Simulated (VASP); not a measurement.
A run of VASP 6.6.1:

The input POSCAR:

```
ScZn
1.0
    3.3340186900      0.0000000000      0.0000000000
    0.0000000000      3.3340186900      0.0000000000
    0.0000000000      0.0000000000      3.3340186900
Sc Zn
1 1
Direct
    0.0000000000      0.0000000000      0.0000000000
    0.5000000000      0.5000000000      0.5000000000
```

Contents of INCAR.step1:

```
SYSTEM = ScZn
  ALGO = Normal
  EDIFF = 1E-4
  ENCUT = 520
  GGA = PE
  ISMEAR = -1
  LASPH = .True.
  LCHARG = .False.
  LREAL = .False.
  LWAVE = .True.
  NBANDS = 18
  NELM = 80
  PREC = Accurate
  SIGMA = 0.08
```

Contents of INCAR.step2:

```
SYSTEM = ScZn
  ALGO = Normal
  EDIFF = 1E-8
  ENCUT = 520
  ISIF = 2
  ISMEAR = -1
  ISTART = 1
  LASPH = .True.
  LCHARG = .False.
  LEFG = .True.
  LMIXTAU = .True.
  LREAL = .False.
  LWAVE = .False.
  METAGGA = R2SCAN
  NBANDS = 18
  NELM = 80
  PREC = Accurate
  SIGMA = 0.08
```

Contents of KPOINTS:

```
k-points
0
Gamma
  12 12 12
  0 0 0
```

Potentials or basis: VASP PAW PBE potentials, release 64 (Sc_sv, Zn).

Run with:

```bash
$ cat potpaw_PBE.64/Sc_sv/POTCAR potpaw_PBE.64/Zn/POTCAR > POTCAR
$ cp INCAR.step1 INCAR
$ mpirun -np 1 vasp_std > vasp.out
$ cp INCAR.step2 INCAR
$ mpirun -np 1 vasp_std > vasp.out
```

Hardware: 1 thread of AMD EPYC 9R45 (Zen 5), on a shared host.

**Question.** How long does it take, and how much memory?

**Answer.** It took 2.4 min on 1 thread of AMD EPYC 9R45 (Zen 5), on a shared host, peak memory 0.17 GiB. Counts: scf iterations 12, k points 84.
